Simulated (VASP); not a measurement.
# Gap, carriers and strain in SnBr2 (P-3m1), part 2 of 3

Aim: the gap of SnBr2, the masses at its band edges and their response to strain. The start is a computed cell from the Materials Project.

VASP 6.6.1, plane waves and PAW; the level of theory is named at each step.

So far, least gap on mesh and path (eV): step 3 (bands on a dense mesh, PBEsol) 1.75; step 5 (bands with spin-orbit coupling, PBEsol, spin-orbit coupling) 1.70.

## 8. Bands on the mesh of the strain series

The unstrained gap is taken on the mesh of the strained cells, so that mesh errors cancel.

File INCAR:

```
SYSTEM = SnBr2
PREC = Accurate
ENCUT = 400
EDIFF = 1E-06
NELM = 100
ISMEAR = 0
SIGMA = 0.02
LREAL = .FALSE.
ALGO = Normal
GGA = PS
NBANDS = 27
LORBIT = 11
LWAVE = .FALSE.
LCHARG = .FALSE.
KPAR = 4
ISIF = 2
```

File POSCAR:

```
SnBr2
1.0
    4.3298098040      0.0000000000      0.0000000000
   -2.1649049020      3.7497252830      0.0000000000
    0.0000000000      0.0000000000      6.5599050000
Sn Br
1 2
Direct
    0.0000000000      0.0000000000      0.5000000000
    0.6666666670      0.3333333330      0.2505099440
    0.3333333330      0.6666666670      0.7494900560
```

File KPOINTS:

```
Automatic mesh
0
Gamma
8 8 4
0 0 0
```

File KPOINTS_OPT:

```
Line mode
16
Line-mode
Reciprocal
  0.00000000   0.00000000   0.00000000 GAMMA
  0.50000000   0.00000000   0.00000000 M

  0.50000000   0.00000000   0.00000000 M
  0.33333333   0.33333333   0.00000000 K

  0.33333333   0.33333333   0.00000000 K
  0.00000000   0.00000000   0.00000000 GAMMA

  0.00000000   0.00000000   0.00000000 GAMMA
  0.00000000   0.00000000   0.50000000 A

  0.00000000   0.00000000   0.50000000 A
  0.50000000   0.00000000   0.50000000 L

  0.50000000   0.00000000   0.50000000 L
  0.33333333   0.33333333   0.50000000 H

  0.33333333   0.33333333   0.50000000 H
  0.00000000   0.00000000   0.50000000 A

  0.50000000   0.00000000   0.50000000 L
  0.50000000   0.00000000   0.00000000 M

  0.33333333   0.33333333   0.00000000 K
  0.33333333   0.33333333   0.50000000 H
```

Potentials, in the order of the species: Sn_d and Br (PBE family, release 64).

Run with:

```bash
> mpirun -np 4 vasp_std
```

It took 22 s on 4 MPI ranks of Intel Xeon 6975P-C (Granite Rapids), shared host; peak memory 0.97 GiB.

This step gave:

```
SCF cycles                        : 12
bands                             : 27
irreducible k-points              : 35
free energy (TOTEN)               : -10.15 eV
Fermi energy                      : 1.304 eV
pressure                          : -0.3168 GPa
least gap on mesh and path        : 1.752 eV
least direct gap on mesh and path : 2.056 eV
valence top at k                  : 0.3333, 0.3333, 0.5
```

Electronic bands along the path, in eV, zero at the valence-band top; v1 is the highest filled band, c1 the lowest empty one:

```csv
point,v4,v3,v2,v1,c1,c2,c3,c4
Γ,-1.83,-1.83,-1.40,-1.18,1.98,3.47,3.47,6.62
0.47 of the way,-2.46,-1.63,-1.50,-0.29,2.58,3.46,3.81,6.47
M,-2.82,-1.90,-1.67,-0.50,2.71,4.02,4.67,5.58
0.47 of the way,-2.80,-1.98,-1.93,-0.39,3.27,4.08,4.60,5.92
K,-2.95,-2.10,-2.10,-0.34,4.14,4.14,4.41,6.69
0.53 of the way,-2.08,-2.03,-1.50,-0.22,3.08,3.17,3.99,6.56
Γ,-1.83,-1.83,-1.40,-1.18,1.98,3.47,3.47,6.62
0.47 of the way,-1.92,-1.77,-1.77,-0.65,1.88,3.42,3.42,6.90
A,-1.95,-1.73,-1.73,-0.30,1.75,3.35,3.35,7.48
0.47 of the way,-2.18,-2.02,-1.76,-0.35,2.70,3.79,3.84,6.56
L,-2.39,-1.87,-1.81,-0.65,2.93,4.17,4.27,6.19
0.47 of the way,-2.75,-1.73,-1.63,-0.32,3.23,3.91,4.21,6.65
H,-3.18,-1.59,-1.59,0.00,3.55,3.55,4.29,7.72
0.53 of the way,-2.27,-1.86,-1.80,-0.27,2.94,3.63,4.04,6.60
A,-1.95,-1.73,-1.73,-0.30,1.75,3.35,3.35,7.48
jump to L,-2.39,-1.87,-1.81,-0.65,2.93,4.17,4.27,6.19
0.53 of the way,-2.67,-1.76,-1.76,-0.62,2.82,4.13,4.43,5.84
M,-2.82,-1.90,-1.67,-0.50,2.71,4.02,4.67,5.58
jump to K,-2.95,-2.10,-2.10,-0.34,4.14,4.14,4.41,6.69
0.53 of the way,-3.08,-1.80,-1.80,-0.15,3.81,3.81,4.35,7.06
H,-3.18,-1.59,-1.59,0.00,3.55,3.55,4.29,7.72
```

Of the projections kept (Sn, Br), the largest for each band there; the rest of the weight can lie on other orbitals:

```csv
point,v4,v3,v2,v1,c1,c2,c3,c4
Γ,Br 0.97,Br 0.97,Br 0.95,Br 0.68,Sn 0.78,Sn 0.80,Sn 0.80,Br 0.55
M,Br 0.87,Br 0.96,Br 0.97,Br 0.67,Sn 0.66,Sn 0.68,Sn 0.53,Br 0.63
K,Br 0.81,Br 0.98,Br 0.98,Br 0.68,Sn 0.52,Sn 0.52,Sn 0.61,Br 0.77
Γ,Br 0.97,Br 0.97,Br 0.95,Br 0.68,Sn 0.78,Sn 0.80,Sn 0.80,Br 0.55
A,Br 0.91,Br 0.97,Br 0.97,Br 0.72,Sn 0.81,Sn 0.82,Sn 0.82,Br 0.61
L,Br 0.85,Br 0.97,Br 0.95,Br 0.67,Sn 0.54,Sn 0.64,Sn 0.65,Br 0.58
```

The value for the least gap on mesh and path stays at 1.75 eV, as in step 3 (changed since: k-mesh 8×8×4 and points per path segment 16).

## 9. Strained cell, atoms relaxed, strain hydrostatic -0.5 %

Strain can move atoms inside the cell where symmetry leaves them free, so a relaxation comes before the gap is read.

Edit INCAR of step 8 so:

```diff
@@ -10,3 +10,3 @@
 GGA = PS
-NBANDS = 27
+NBANDS = 20
 LORBIT = 11
@@ -15,2 +15,5 @@
 KPAR = 4
+IBRION = 2
+NSW = 30
 ISIF = 2
+EDIFFG = -0.003
```

File POSCAR:

```
SnBr2
1.0
    4.3081607550      0.0000000000      0.0000000000
   -2.1540803775      3.7309766566      0.0000000000
    0.0000000000      0.0000000000      6.5271054750
Sn Br
1 2
Direct
    0.0000000000      0.0000000000      0.5000000000
    0.6666666670      0.3333333330      0.2505099440
    0.3333333330      0.6666666670      0.7494900560
```

KPOINTS is that of step 8.

Run with:

```bash
> mpirun -np 4 vasp_std
```

It took 13 s on 4 MPI ranks; peak memory 0.85 GiB.

Relaxation path:

```csv
step,energy less that of the first step (eV),largest force (eV/Å)
1,0.0000,0.0804
2,-0.0006,0.0656
3,-0.0015,0.0200
4,-0.0016,0.0001
```

The atoms that moved most (Å):

```csv
atom,dx,dy,dz,length
Br3,0.000,0.000,0.021,0.021
Br2,0.000,0.000,-0.021,0.021
```

Final coordinates:

```xyz
3
Lattice="4.3082 0.0000 0.0000 -2.1541 3.7310 0.0000 0.0000 0.0000 6.5271" Properties=species:S:1:pos:R:3 pbc="T T T"
Sn    0.0000    0.0000    3.2636
Br    2.1541    1.2437    1.6145
Br    0.0000    2.4873    4.9126
```

Numbers from this step:

```yaml
scf_cycles: 28
bands: 20
fermi_energy: 1.468 eV
pressure: -0.1894 GPa
valence_top_at_k: 0.375, 0.25, 0.5
gap_on_the_k_mesh: 1.836 eV
least_direct_gap_on_the_k_mesh: 2.015 eV
```

The relaxation ends 0.5 meV an atom lower, with a largest force of 8.4e-5 eV/Å.

## 10. Bands of the strained cell, strain hydrostatic -0.5 %

The gap is read at the strained, relaxed geometry.

Edit INCAR of step 9 so:

```diff
@@ -10,3 +10,3 @@
 GGA = PS
-NBANDS = 20
+NBANDS = 27
 LORBIT = 11
@@ -15,5 +15,2 @@
 KPAR = 4
-IBRION = 2
-NSW = 30
 ISIF = 2
-EDIFFG = -0.003
```

File POSCAR:

```
SnBr2
1.0
    4.3081607550      0.0000000000      0.0000000000
   -2.1540803775      3.7309766566      0.0000000000
    0.0000000000      0.0000000000      6.5271054750
Sn Br
1 2
Direct
    0.0000000000      0.0000000000      0.5000000000
    0.6666666670      0.3333333330      0.2473518238
    0.3333333330      0.6666666670      0.7526481762
```

KPOINTS is that of step 9.

KPOINTS_OPT is that of step 8.

Run with:

```bash
> mpirun -np 4 vasp_std
```

The job ended after 23 s (4 MPI ranks; peak memory 0.95 GiB; 89 s of CPU time).

Numbers from this step:

```yaml
scf_cycles: 12
bands: 27
fermi_energy: 1.443 eV
pressure: -0.1851 GPa
least_gap_on_mesh_and_path: 1.761 eV
least_direct_gap_on_mesh_and_path: 2.015 eV
valence_top_at_k: 0.3333, 0.3333, 0.5
```

The electronic bands at the labelled points (eV, zero at the valence-band top; v1 is the highest filled band, c1 the lowest empty one):

```csv
point,v4,v3,v2,v1,c1,c2,c3,c4
Γ,-1.83,-1.83,-1.43,-1.19,2.01,3.49,3.49,6.69
0.53 of the way,-2.55,-1.64,-1.57,-0.27,2.60,3.68,3.86,6.23
M,-2.86,-1.96,-1.68,-0.49,2.69,4.00,4.66,5.51
0.47 of the way,-2.85,-2.01,-1.99,-0.40,3.26,4.07,4.59,5.87
K,-2.98,-2.16,-2.16,-0.38,4.11,4.11,4.45,6.70
0.53 of the way,-2.10,-2.05,-1.52,-0.22,3.06,3.20,3.99,6.55
Γ,-1.83,-1.83,-1.43,-1.19,2.01,3.49,3.49,6.69
0.47 of the way,-1.93,-1.77,-1.77,-0.63,1.90,3.44,3.44,6.96
A,-1.96,-1.73,-1.73,-0.25,1.76,3.37,3.37,7.40
0.53 of the way,-2.26,-2.02,-1.80,-0.40,2.81,3.93,3.94,6.44
L,-2.42,-1.90,-1.84,-0.67,2.93,4.13,4.27,6.15
0.47 of the way,-2.79,-1.75,-1.65,-0.33,3.21,3.88,4.19,6.63
H,-3.24,-1.60,-1.60,0.00,3.50,3.50,4.30,7.70
0.53 of the way,-2.31,-1.90,-1.82,-0.27,2.96,3.63,4.05,6.60
A,-1.96,-1.73,-1.73,-0.25,1.76,3.37,3.37,7.40
jump to L,-2.42,-1.90,-1.84,-0.67,2.93,4.13,4.27,6.15
0.53 of the way,-2.73,-1.80,-1.77,-0.64,2.82,4.12,4.40,5.79
M,-2.86,-1.96,-1.68,-0.49,2.69,4.00,4.66,5.51
jump to K,-2.98,-2.16,-2.16,-0.38,4.11,4.11,4.45,6.70
0.47 of the way,-3.10,-1.90,-1.90,-0.21,3.83,3.83,4.38,6.99
H,-3.24,-1.60,-1.60,0.00,3.50,3.50,4.30,7.70
```

Of the projections kept (Sn, Br), the largest for each band there; the rest of the weight can lie on other orbitals:

```csv
point,v4,v3,v2,v1,c1,c2,c3,c4
Γ,Br 0.97,Br 0.97,Br 0.95,Br 0.67,Sn 0.77,Sn 0.81,Sn 0.81,Br 0.55
M,Br 0.84,Br 0.96,Br 0.97,Br 0.67,Sn 0.66,Sn 0.69,Sn 0.53,Br 0.62
K,Br 0.81,Br 0.97,Br 0.97,Br 0.67,Sn 0.52,Sn 0.52,Sn 0.61,Br 0.78
Γ,Br 0.97,Br 0.97,Br 0.95,Br 0.67,Sn 0.77,Sn 0.81,Sn 0.81,Br 0.55
A,Br 0.91,Br 0.97,Br 0.97,Br 0.72,Sn 0.81,Sn 0.82,Sn 0.82,Br 0.62
L,Br 0.85,Br 0.97,Br 0.95,Br 0.67,Sn 0.53,Sn 0.64,Sn 0.65,Br 0.58
```

For the least gap on mesh and path, step 8 gave 1.75 eV; this run, with strain hydrostatic -0.5 %, gives 1.76 eV.

## 11. Strained cell, atoms relaxed, strain hydrostatic 0.5 %

Edit INCAR of step 10 so:

```diff
@@ -10,3 +10,3 @@
 GGA = PS
-NBANDS = 27
+NBANDS = 20
 LORBIT = 11
@@ -15,2 +15,5 @@
 KPAR = 4
+IBRION = 2
+NSW = 30
 ISIF = 2
+EDIFFG = -0.003
```

File POSCAR:

```
SnBr2
1.0
    4.3514588530      0.0000000000      0.0000000000
   -2.1757294265      3.7684739094      0.0000000000
    0.0000000000      0.0000000000      6.5927045250
Sn Br
1 2
Direct
    0.0000000000      0.0000000000      0.5000000000
    0.6666666670      0.3333333330      0.2505099440
    0.3333333330      0.6666666670      0.7494900560
```

KPOINTS is that of step 10.

Run with:

```bash
> mpirun -np 4 vasp_std
```

Elapsed: 17 s, on 4 MPI ranks; peak memory 0.87 GiB; 64 s of CPU time.

The steps of the relaxation:

```csv
step,energy less that of the first step (eV),largest force (eV/Å)
1,0.0000,0.0771
2,-0.0005,0.0636
3,-0.0015,0.0229
4,-0.0006,0.0600
5,-0.0016,0.0011
```

The atoms that moved most (Å):

```csv
atom,dx,dy,dz,length
Br2,0.000,0.000,0.021,0.021
Br3,0.000,0.000,-0.021,0.021
```

The relaxed structure:

```cif
data_structure
_symmetry_space_group_name_H-M 'P 1'
_symmetry_Int_Tables_number 1
_cell_length_a 4.3515
_cell_length_b 4.3515
_cell_length_c 6.5927
_cell_angle_alpha 90.000
_cell_angle_beta 90.000
_cell_angle_gamma 120.000
_cell_volume 108.11
loop_
_atom_site_label
_atom_site_type_symbol
_atom_site_fract_x
_atom_site_fract_y
_atom_site_fract_z
_atom_site_occupancy
Sn1 Sn 0.00000 0.00000 0.50000 1
Br2 Br 0.66667 0.33333 0.25370 1
Br3 Br 0.33333 0.66667 0.74630 1
```

The relaxation ends 0.5 meV an atom lower, with a largest force of 0.0011 eV/Å.

## 12. Bands of the strained cell, strain hydrostatic 0.5 %

Edit INCAR of step 11 so:

```diff
@@ -10,3 +10,3 @@
 GGA = PS
-NBANDS = 20
+NBANDS = 27
 LORBIT = 11
@@ -15,5 +15,2 @@
 KPAR = 4
-IBRION = 2
-NSW = 30
 ISIF = 2
-EDIFFG = -0.003
```

File POSCAR:

```
SnBr2
1.0
    4.3514588530      0.0000000000      0.0000000000
   -2.1757294265      3.7684739094      0.0000000000
    0.0000000000      0.0000000000      6.5927045250
Sn Br
1 2
Direct
    0.0000000000      0.0000000000      0.5000000000
    0.6666666670      0.3333333330      0.2537018498
    0.3333333330      0.6666666670      0.7462981502
```

KPOINTS is that of step 11.

KPOINTS_OPT is that of step 10.

Run with:

```bash
> mpirun -np 4 vasp_std
```

The job ended after 23 s (4 MPI ranks; peak memory 0.97 GiB; 88 s of CPU time).

The run ends at a pressure of -0.43 GPa.

## 13. Strained cell, atoms relaxed, strain along x -0.5 %

Edit INCAR of step 12 so:

```diff
@@ -10,3 +10,3 @@
 GGA = PS
-NBANDS = 27
+NBANDS = 20
 LORBIT = 11
@@ -15,2 +15,5 @@
 KPAR = 4
+IBRION = 2
+NSW = 30
 ISIF = 2
+EDIFFG = -0.003
```

File POSCAR:

```
SnBr2
1.0
    4.3081607550      0.0000000000      0.0000000000
   -2.1540803775      3.7497252830      0.0000000000
    0.0000000000      0.0000000000      6.5599050000
Sn Br
1 2
Direct
    0.0000000000      0.0000000000      0.5000000000
    0.6666666670      0.3333333330      0.2505099440
    0.3333333330      0.6666666670      0.7494900560
```

KPOINTS is that of step 12.

Run with:

```bash
> mpirun -np 4 vasp_std
```

The job ended after 33 s (4 MPI ranks; peak memory 1.1 GiB; 2.1 min of CPU time).

The run keeps the 4 symmetry operations of its start, so it cannot find a distortion of lower symmetry.

Relaxation path:

```csv
step,energy less that of the first step (eV),largest force (eV/Å)
1,0.0000,0.0275
2,-0.0001,0.0226
3,-0.0002,0.0087
4,-0.0001,0.0213
5,-0.0002,0.0032
6,-0.0002,0.0032
7,-0.0002,0.0018
```

The relaxed structure:

```xyz
3
Lattice="4.3082 0.0000 0.0000 -2.1541 3.7497 0.0000 0.0000 0.0000 6.5599" Properties=species:S:1:pos:R:3 pbc="T T T"
Sn    0.0000    0.0000    3.2800
Br    2.1541    1.2534    1.6367
Br    0.0000    2.4963    4.9232
```

From the first step to the last the energy fell by 0.000 eV, and the largest move was 0.007 Å (Br3 and 1 other atom alike).

## 14. Bands of the strained cell, strain along x -0.5 %

Edit INCAR of step 13 so:

```diff
@@ -10,3 +10,3 @@
 GGA = PS
-NBANDS = 20
+NBANDS = 27
 LORBIT = 11
@@ -15,5 +15,2 @@
 KPAR = 4
-IBRION = 2
-NSW = 30
 ISIF = 2
-EDIFFG = -0.003
```

File POSCAR:

```
SnBr2
1.0
    4.3081607550      0.0000000000      0.0000000000
   -2.1540803775      3.7497252830      0.0000000000
    0.0000000000      0.0000000000      6.5599050000
Sn Br
1 2
Direct
    0.0000000000      0.0000000000      0.5000000000
    0.6671334489      0.3342668968      0.2494993101
    0.3328665511      0.6657331032      0.7505006899
```

KPOINTS is that of step 13.

File KPOINTS_OPT:

```
Line mode
16
Line-mode
Reciprocal
  0.00000000   0.00000000   0.00000000 GAMMA
 -0.66500417   0.33250208   0.00000000 X

 -0.66500417   0.33250208   0.00000000 X
 -0.50000000   0.00000000   0.00000000 S

 -0.50000000   0.00000000   0.00000000 S
 -0.50000000   0.00000000   0.50000000 R

 -0.50000000   0.00000000   0.50000000 R
 -0.66500417   0.33250208   0.50000000 A

 -0.66500417   0.33250208   0.50000000 A
  0.00000000   0.00000000   0.50000000 Z

  0.00000000   0.00000000   0.50000000 Z
  0.00000000   0.00000000   0.00000000 GAMMA

  0.00000000   0.00000000   0.00000000 GAMMA
  0.00000000  -0.50000000   0.00000000 Y

  0.00000000  -0.50000000   0.00000000 Y
 -0.33499583  -0.33250208   0.00000000 X1

 -0.33499583  -0.33250208   0.00000000 X1
 -0.33499583  -0.33250208   0.50000000 A1

 -0.33499583  -0.33250208   0.50000000 A1
  0.00000000  -0.50000000   0.50000000 T

  0.00000000  -0.50000000   0.50000000 T
  0.00000000  -0.50000000   0.00000000 Y

  0.00000000   0.00000000   0.50000000 Z
  0.00000000  -0.50000000   0.50000000 T
```

Run with:

```bash
> mpirun -np 4 vasp_std
```

Elapsed: 34 s, on 4 MPI ranks; peak memory 1.3 GiB; 2.2 min of CPU time.

The run ends at a pressure of -0.26 GPa, with forces up to 0.0026 eV/Å.

## 15. Strained cell, atoms relaxed, strain along x 0.5 %

Edit INCAR of step 14 so:

```diff
@@ -10,3 +10,3 @@
 GGA = PS
-NBANDS = 27
+NBANDS = 20
 LORBIT = 11
@@ -15,2 +15,5 @@
 KPAR = 4
+IBRION = 2
+NSW = 30
 ISIF = 2
+EDIFFG = -0.003
```

File POSCAR:

```
SnBr2
1.0
    4.3514588530      0.0000000000      0.0000000000
   -2.1757294265      3.7497252830      0.0000000000
    0.0000000000      0.0000000000      6.5599050000
Sn Br
1 2
Direct
    0.0000000000      0.0000000000      0.5000000000
    0.6666666670      0.3333333330      0.2505099440
    0.3333333330      0.6666666670      0.7494900560
```

KPOINTS is that of step 14.

Run with:

```bash
> mpirun -np 4 vasp_std
```

It took 32 s on 4 MPI ranks; peak memory 1.1 GiB; 2.1 min of CPU time.

The steps of the relaxation:

```csv
step,energy less that of the first step (eV),largest force (eV/Å)
1,0.0000,0.0269
2,-0.0001,0.0220
3,-0.0002,0.0088
4,-0.0001,0.0199
5,-0.0002,0.0034
6,-0.0002,0.0033
7,-0.0002,0.0024
```

The relaxed structure:

```cif
data_structure
_symmetry_space_group_name_H-M 'P 1'
_symmetry_Int_Tables_number 1
_cell_length_a 4.3515
_cell_length_b 4.3352
_cell_length_c 6.5599
_cell_angle_alpha 90.000
_cell_angle_beta 90.000
_cell_angle_gamma 120.124
_cell_volume 107.04
loop_
_atom_site_label
_atom_site_type_symbol
_atom_site_fract_x
_atom_site_fract_y
_atom_site_fract_z
_atom_site_occupancy
Sn1 Sn 0.00000 0.00000 0.50000 1
Br2 Br 0.66621 0.33242 0.25153 1
Br3 Br 0.33379 0.66758 0.74847 1
```

First to last step the energy falls by 0.000 eV; the largest move, 0.007 Å, is that of Br3 and 1 other atom alike.

## 16. Bands of the strained cell, strain along x 0.5 %

Edit INCAR of step 15 so:

```diff
@@ -10,3 +10,3 @@
 GGA = PS
-NBANDS = 20
+NBANDS = 27
 LORBIT = 11
@@ -15,5 +15,2 @@
 KPAR = 4
-IBRION = 2
-NSW = 30
 ISIF = 2
-EDIFFG = -0.003
```

File POSCAR:

```
SnBr2
1.0
    4.3514588530      0.0000000000      0.0000000000
   -2.1757294265      3.7497252830      0.0000000000
    0.0000000000      0.0000000000      6.5599050000
Sn Br
1 2
Direct
    0.0000000000      0.0000000000      0.5000000000
    0.6662105669      0.3324211329      0.2515268389
    0.3337894331      0.6675788671      0.7484731611
```

KPOINTS is that of step 15.

File KPOINTS_OPT:

```
Line mode
16
Line-mode
Reciprocal
  0.00000000   0.00000000   0.00000000 GAMMA
  0.66833750  -0.33416875   0.00000000 X

  0.66833750  -0.33416875   0.00000000 X
  0.50000000   0.00000000   0.00000000 S

  0.50000000   0.00000000   0.00000000 S
  0.50000000   0.00000000   0.50000000 R

  0.50000000   0.00000000   0.50000000 R
  0.66833750  -0.33416875   0.50000000 A

  0.66833750  -0.33416875   0.50000000 A
  0.00000000   0.00000000   0.50000000 Z

  0.00000000   0.00000000   0.50000000 Z
  0.00000000   0.00000000   0.00000000 GAMMA

  0.00000000   0.00000000   0.00000000 GAMMA
  0.00000000   0.50000000   0.00000000 Y

  0.00000000   0.50000000   0.00000000 Y
  0.33166250   0.33416875   0.00000000 X1

  0.33166250   0.33416875   0.00000000 X1
  0.33166250   0.33416875   0.50000000 A1

  0.33166250   0.33416875   0.50000000 A1
  0.00000000   0.50000000   0.50000000 T

  0.00000000   0.50000000   0.50000000 T
  0.00000000   0.50000000   0.00000000 Y

  0.00000000   0.00000000   0.50000000 Z
  0.00000000   0.50000000   0.50000000 T
```

Run with:

```bash
> mpirun -np 4 vasp_std
```

It took 34 s on 4 MPI ranks; peak memory 1.3 GiB.

The electronic bands at the labelled points (eV, zero at the valence-band top; v1 is the highest filled band, c1 the lowest empty one):

```csv
point,v4,v3,v2,v1,c1,c2,c3,c4
Γ,-1.83,-1.82,-1.39,-1.19,1.96,3.45,3.47,6.59
0.53 of the way,-2.19,-2.09,-1.53,-0.22,3.22,3.34,4.09,6.51
X,-2.93,-2.09,-2.08,-0.34,4.14,4.15,4.40,6.67
0.47 of the way,-2.79,-2.03,-1.92,-0.36,3.42,4.11,4.57,6.03
S,-2.80,-1.87,-1.67,-0.49,2.72,4.04,4.68,5.60
0.47 of the way,-2.65,-1.75,-1.74,-0.61,2.83,4.14,4.45,5.86
R,-2.37,-1.86,-1.80,-0.64,2.94,4.19,4.28,6.20
0.47 of the way,-2.73,-1.72,-1.62,-0.31,3.25,3.92,4.22,6.66
A,-3.17,-1.58,-1.58,0.00,3.57,3.58,4.28,7.72
0.47 of the way,-2.39,-1.79,-1.78,-0.26,3.09,3.69,4.12,6.62
Z,-1.95,-1.74,-1.73,-0.33,1.74,3.33,3.35,7.50
0.47 of the way,-1.92,-1.77,-1.76,-0.59,1.85,3.38,3.40,6.96
Γ,-1.83,-1.82,-1.39,-1.19,1.96,3.45,3.47,6.59
0.53 of the way,-2.56,-1.64,-1.53,-0.29,2.58,3.69,3.85,6.29
Y,-2.78,-1.88,-1.68,-0.52,2.69,4.02,4.68,5.60
0.53 of the way,-2.77,-2.03,-1.93,-0.38,3.38,4.10,4.58,6.02
X1,-2.93,-2.09,-2.08,-0.34,4.14,4.15,4.40,6.67
0.47 of the way,-3.04,-1.84,-1.84,-0.18,3.87,3.89,4.34,6.96
A1,-3.17,-1.58,-1.58,0.00,3.57,3.58,4.28,7.72
0.47 of the way,-2.80,-1.70,-1.60,-0.26,3.29,3.85,4.22,6.78
T,-2.36,-1.88,-1.80,-0.65,2.91,4.19,4.26,6.21
0.53 of the way,-2.64,-1.76,-1.75,-0.63,2.80,4.13,4.45,5.87
Y,-2.78,-1.88,-1.68,-0.52,2.69,4.02,4.68,5.60
jump to Z,-1.95,-1.74,-1.73,-0.33,1.74,3.33,3.35,7.50
0.53 of the way,-2.21,-1.96,-1.79,-0.41,2.76,3.92,3.94,6.48
T,-2.36,-1.88,-1.80,-0.65,2.91,4.19,4.26,6.21
```

Of the projections kept (Sn, Br), the largest for each band there; the rest of the weight can lie on other orbitals:

```csv
point,v4,v3,v2,v1,c1,c2,c3,c4
Γ,Br 0.97,Br 0.97,Br 0.95,Br 0.68,Sn 0.78,Sn 0.80,Sn 0.80,Br 0.55
X,Br 0.81,Br 0.98,Br 0.98,Br 0.68,Sn 0.53,Sn 0.53,Sn 0.61,Br 0.77
S,Br 0.87,Br 0.96,Br 0.97,Br 0.67,Sn 0.66,Sn 0.68,Sn 0.53,Br 0.63
R,Br 0.85,Br 0.97,Br 0.95,Br 0.68,Sn 0.55,Sn 0.64,Sn 0.65,Br 0.59
A,Br 0.82,Br 0.98,Br 0.98,Br 0.70,Sn 0.60,Sn 0.61,Sn 0.63,Br 0.82
Z,Br 0.91,Br 0.97,Br 0.97,Br 0.72,Sn 0.82,Sn 0.82,Sn 0.82,Br 0.60
```

For the least gap on mesh and path, step 8 gave 1.75 eV; this run, with strain along x 0.5 %, gives 1.74 eV.

(Part 2 of 3 ends here.)

[Lines on the potential files, build, host, timing and source positions are cut from VASP's logs without a mark.]

[Logs are printed without paths, hosts, clocks, repeated set-up lines and the standing remarks that a program may print on its own settings, such as how far it seeks lower states.]

[Hosts, paths, dates, database ids (printed as entryN), source tags and the programs' standing remarks are cut or masked in the printed files.]

[In band tables of VASP the shares of atoms and orbitals are scaled to a sum of 1 inside the atoms' spheres.]

[Gaps and slopes under strain along one axis are those of the sampled path and mesh points; where strain splits equal valleys, another of them can be the edge.]
